Bismuth is a semimetal with a slightly distorted simple cubic lattice: each atom has three near neighbours in its own puckered layer and three farther ones in the next. The cell lengths and the two Raman modes show how strong this distortion is, and the carriers that make bismuth interesting for thermoelectrics depend on it.

**Measured values**

The data come from "Strategy for enhanced thermoelectric performance of Bi2S3 nanorods by Bi nanoinclusions" (2019, arXiv:1906.03003). They belong to its pure bismuth nanoparticles, not to the composites.

| quantity, as the paper describes it | measured | unit | conditions | method | source |
| --- | --- | --- | --- | --- | --- |
| a, hexagonal setting | 4.546 ± 0.001 | Å | – | powder XRD, Rietveld; single-phase Bi nanoparticles made at 240 C | this paper |
| c, hexagonal setting | 11.862 ± 0.001 | Å | – | powder XRD, Rietveld; single-phase Bi nanoparticles made at 240 C | this paper |
| Raman mode: A1g | 98 | cm⁻¹ | room temperature | Raman, 473 nm; Bi nanoparticles | this paper |
| Raman mode: Eg | 72 | cm⁻¹ | room temperature | Raman, 473 nm; Bi nanoparticles | this paper |

The ±0.001 Å is the standard error of the Rietveld refinement. Bismuth in five of the six composites has practically the same cell; the sixth, with only 0.65 % Bi, gives 4.565 and 11.824 Å. The handbook cell of bulk bismuth, recalled as 4.55 and 11.9 Å, agrees with the nanoparticles, so particle size cannot explain a lattice miss of one per cent or more.

For the modes, the paper cites bulk values of 96.8 (A1g) and 69.2 cm⁻¹ (Eg) and calls its nanoparticle lines slightly blue-shifted. It links the higher Eg in the composites, 74 cm⁻¹, to smaller crystallites or thinner shells. The main text gives no uncertainty for the line positions. The calculation describes an infinite crystal, so both sets count. Strong laser light produced oxide peaks at 125 and 311 cm⁻¹, too far away to be confused with either mode.

**Plan**

All runs use VASP 6.6.1. LDA is expected to bind too tightly and PBE too loosely, above all between layers. PBEsol should fall between them, D3(BJ) adds the missing dispersion to PBE, and r2SCAN tests a more elaborate functional. A quick PBE run with a coarse mesh comes first. Phonons by finite displacements follow for LDA and PBE+D3(BJ), at two to three CPU hours each; the first r2SCAN relaxation took about one.

The first PBE+D3(BJ) relaxation starts from a deposited cell measured near 78 K. `IVDW = 12` switches on the dispersion term, and `ISIF = 3` frees cell and atoms.

Input:

```
=== INCAR ===
SYSTEM = Bi
PREC = Accurate
ENCUT = 600
EDIFF = 1E-6
ISMEAR = 1
SIGMA = 0.1
LREAL = .FALSE.
LASPH = .TRUE.
NELM = 80
ALGO = Normal
ISIF = 3
LWAVE = .FALSE.
LCHARG = .FALSE.
GGA = PE
IVDW = 12
IBRION = 2
NSW = 90
EDIFFG = -0.01
=== KPOINTS ===
regular mesh
0
G
  10 10 10
  0 0 0
=== POSCAR ===
Bi
1.0
    2.2675000000      1.3091417354      3.9380000000
   -2.2675000000      1.3091417354      3.9380000000
    0.0000000000     -2.6182834708      3.9380000000
Bi
2
Direct
    0.2340000000      0.2340000000      0.2340000000
    0.7660000000      0.7660000000      0.7660000000
=== PAW datasets ===
Bi_d (PBE set)
```

Run as:

```
mpirun -np 1 vasp_std > vasp.out
```

Output ([...] marks what is left out):

```
--- OSZICAR ---
   1 F= -.86650281E+01 E0= -.86651151E+01  d E =-.866503E+01
   2 F= -.86685349E+01 E0= -.86686156E+01  d E =-.350679E-02
   3 F= -.86700016E+01 E0= -.86700629E+01  d E =-.497350E-02
[...]
   8 F= -.86726315E+01 E0= -.86726872E+01  d E =-.600749E-03
   9 F= -.86726551E+01 E0= -.86727089E+01  d E =-.624294E-03
  10 F= -.86726454E+01 E0= -.86726984E+01  d E =-.614639E-03
--- OUTCAR ---
 Subroutine INISYM returns: Found 12 space group operations
 Found    116 irreducible k-points:
[...]
  in kB       0.39781     0.39781    -0.18366     0.00000    -0.00000     0.00000
  external pressure =        0.20 kB  Pullay stress =        0.00 kB
[...]
 VOLUME and BASIS-vectors are now :
  energy-cutoff  :      600.00
  volume of cell :       69.09
      direct lattice vectors                 reciprocal lattice vectors
     2.266269107  1.308431079  3.883502561     0.220626932  0.127379019  0.085833169
    -2.266269107  1.308431079  3.883502561    -0.220626932  0.127379019  0.085833169
    -0.000000000 -2.616862158  3.883502561     0.000000000 -0.254758037  0.085833169
[...]
 POSITION                                       TOTAL-FORCE (eV/Angst)
     -0.00000      0.00000      2.76281         0.000000      0.000000     -0.005999
     -0.00000      0.00000      8.88770        -0.000000     -0.000000      0.005999
[...]
  FREE ENERGIE OF THE ION-ELECTRON SYSTEM (eV)
  free  energy   TOTEN  =        -8.6726454381 eV
  energy  without entropy=       -8.6728043853  energy(sigma->0) =       -8.67269842
[...]
 reached required accuracy - stopping structural energy minimisation
[...]
```

The run used 6.3 min of wall time (6.3 min of CPU time) on 1 MPI rank of Intel Xeon 6975P-C (Granite Rapids), shared host; peak memory 0.36 GiB.

The line "reached required accuracy" marks convergence. In the direct lattice vectors, a is twice 2.2663 Å and c three times 3.8835 Å. A tighter second relaxation moved both by about 0.1 % to the tabled values.

The r2SCAN run below is such a second relaxation, with `METAGGA = R2SCAN` and a force limit of 0.005 eV/Å.

Input file:

```
=== INCAR ===
SYSTEM = Bi
ALGO = Normal ; EDIFF = 1E-7
EDIFFG = -0.005 ; ENCUT = 600
IBRION = 2 ; ISIF = 3
ISMEAR = 1 ; LASPH = .TRUE.
LCHARG = .FALSE. ; LMIXTAU = .TRUE.
LREAL = .FALSE. ; LWAVE = .FALSE.
METAGGA = R2SCAN ; NELM = 80
NSW = 90 ; PREC = Accurate
SIGMA = 0.1
=== KPOINTS ===
k-points
0
G
  10 10 10
  0 0 0
=== POSCAR ===
Bi
1.0
    2.2684393875      1.3096840910      4.1137504275
   -2.2684393875      1.3096840910      4.1137504275
    0.0000000000     -2.6193681820      4.1137504275
  Bi
     2
Direct
     0.2317377829117251    0.2317377829117251    0.2317377829117251
     0.7682622170882751    0.7682622170882751    0.7682622170882751
=== PAW datasets ===
Bi_d (PBE set)
[the cell comes from an earlier relaxation]
```

Command:

```
mpirun -np 1 vasp_std > vasp.out
```

What it prints ([...] marks what is left out):

```
--- OSZICAR ---
   1 F= -.11700561E+03 E0= -.11700557E+03  d E =-.117006E+03
   2 F= -.11700561E+03 E0= -.11700558E+03  d E =-.690550E-05
--- OUTCAR ---
 Subroutine INISYM returns: Found 12 space group operations
 Found    116 irreducible k-points:
   k-points           NKPTS =    116   k-points in BZ     NKDIM =    116   number of bands    NBANDS=     19
[...]
  in kB       -0.1123283     -0.1123283      0.1510979      0.0000000     -0.0000000      0.0000000
  external PRESSURE =      -0.0245195 kB  Pullay stress =       0.0000000 kB
[...]
 VOLUME and BASIS-vectors are now :
  energy-cutoff  :      600.00
  volume of cell :       73.33
      direct lattice vectors                 reciprocal lattice vectors
     2.268073367  1.309472769  4.115080629     0.220451422  0.127277688  0.081002868
    -2.268073367  1.309472769  4.115080629    -0.220451422  0.127277688  0.081002868
     0.000000000 -2.618945538  4.115080629     0.000000000 -0.254555376  0.081002868
[...]
 POSITION                                       TOTAL-FORCE (eV/Angst)
      0.00000      0.00000      2.86110         0.000000      0.000000      0.001645
      0.00000      0.00000      9.48414         0.000000     -0.000000     -0.001645
[...]
  FREE ENERGIE OF THE ION-ELECTRON SYSTEM (eV)
  free  energy   TOTEN  =      -117.0056139475 eV
  energy  without entropy=     -117.0055163128  energy(sigma->0) =     -117.00558140
[...]
 reached required accuracy - stopping structural energy minimisation
[...]
```

The run used 16 min of wall time (16 min of CPU time) on 1 MPI rank of Intel Xeon Platinum 8488C (Sapphire Rapids), shared host; peak memory 0.37 GiB.

It stops after two steps with a pressure of −0.02 kB, so its long c axis is not an unfinished relaxation.

**Comparison**

| quantity | level | computed | measured | computed − measured | CPU time in min (processor) |
| --- | --- | --- | --- | --- | --- |
| lattice constant a (hexagonal axes) (Å) | PBE, coarse k mesh, 300 eV | 4.614 | 4.546 ± 0.001 | +0.068 (+1.5 %) | – |
|  | LDA | 4.501 |  | −0.045 (−1.0 %) | – |
|  | PBE | 4.587 |  | +0.041 (+0.9 %) | – |
|  | PBE+D3(BJ) | 4.536 |  | −0.010 (−0.2 %) | – |
|  | PBEsol | 4.527 |  | −0.019 (−0.4 %) | – |
|  | r2SCAN | 4.536 |  | −0.010 (−0.2 %) | – |
| lattice constant c (hexagonal axes) (Å) | PBE, coarse k mesh, 300 eV | 11.921 | 11.862 ± 0.001 | +0.059 (+0.5 %) | – |
|  | LDA | 11.480 |  | −0.382 (−3.2 %) | – |
|  | PBE | 12.110 |  | +0.248 (+2.1 %) | – |
|  | PBE+D3(BJ) | 11.637 |  | −0.225 (−1.9 %) | – |
|  | PBEsol | 11.622 |  | −0.240 (−2.0 %) | – |
|  | r2SCAN | 12.345 |  | +0.483 (+4.1 %) | – |
| A1g Raman mode (harmonic against fundamental) (cm⁻¹) | LDA | 96.7 | 98 | −1.3 (−1.3 %) | 120 (EPYC 9R45) |
|  | PBE+D3(BJ) | 98.0 |  | 0.0 | 170 (Xeon 6975P) |
| Eg Raman mode (harmonic against fundamental) (cm⁻¹) | LDA | 61.8 | 72 | −10.2 (−14.1 %) | 120 (EPYC 9R45) |
|  | PBE+D3(BJ) | 65.3 |  | −6.7 (−9.3 %) | 170 (Xeon 6975P) |

**Lattice**

The paper states no temperature for the diffraction; room temperature is assumed here. Static cells should then come out short of the measurement, roughly by 0.3 to 0.6 % across the layers and somewhat less within them. That covers the misses in a of PBE+D3(BJ) and r2SCAN and part of that of PBEsol, whose 4.527 Å lies below even the 4.535 Å of the cold start cell. It does not cover c: PBE+D3(BJ) and PBEsol stay more than 1 % short and LDA more than 2 %, while the excess of PBE and r2SCAN grows.

The contacts between layers show where this arises. They are 3.52 Å in the start structure, against 3.409 (LDA), 3.446 (PBEsol and PBE+D3(BJ)), 3.580 (PBE) and 3.626 Å (r2SCAN). The r2SCAN result is odd, since this functional usually holds layers together better than PBE does. A fault of the run, perhaps through the PBE-made dataset, cannot be excluded.

The coarse PBE run has the smallest miss in c, but by luck: the finer run moves c up by 0.189 Å. Mesh, cutoff and dataset (Bi instead of Bi_d) all changed together, so the shift has no single owner. No separate test of mesh or smearing was made. The only hint comes from the phonon runs below, where changing both at once moved the LDA and PBE+D3(BJ) cells by less than 0.2 %; for the other levels some tenths of a per cent may hide there.

None of the levels includes spin–orbit coupling, which is strong in bismuth. Theory suggests that it weakens the 6p bonds and expands the cell somewhat. That would help the levels that fall short, but add to the excess of PBE in both axes and of r2SCAN in c.

**Raman modes**

A1g looks excellent at both levels, against nanoparticles and bulk alike. Eg does not: even against the bulk value, LDA is 7.4 and PBE+D3(BJ) 3.9 cm⁻¹ too low. Anharmonicity makes this worse, because a harmonic mode should lie above the one measured at room temperature, by 1 to 3 % as a general rule and, as recalled, by more for the Eg mode of bismuth. Spin–orbit coupling would probably lower the modes further, by roughly a tenth.

The relaxed cells push the right way. As near and far neighbours become more alike, the distortion fades and both modes should soften; LDA has the shorter contact between layers and the lower Eg. Yet A1g ought to suffer too, and it hardly does. It may be right through cancellation with the missing spin–orbit coupling, but that leaves the different behaviour of Eg unexplained.

Smearing is another suspect. The phonon runs used 0.2 eV and an 18 × 18 × 18 mesh, against 0.1 eV and 10 × 10 × 10 for the tabled cells, and relaxed the cell once more before the displacements, which changed a and c by less than 0.2 %. The paper puts the band overlap of bismuth at only 38 meV. Phonon runs that change one thing at a time (the measured cell, spin–orbit coupling, a smaller smearing) would separate these causes.

Phonons with PBE, r2SCAN and rev-vdW-DF2, and relaxations with optB86b-vdW, rev-vdW-DF2 and r2SCAN+rVV10, were planned but did not finish in time.

**Verdict**

PBE+D3(BJ) reproduces a and, perhaps through cancelling errors, A1g, but leaves c 1.9 % short and Eg 9.3 % below the nanoparticle value. No level here brings both axes within 1 % of the measurement, and the low Eg remains unexplained.
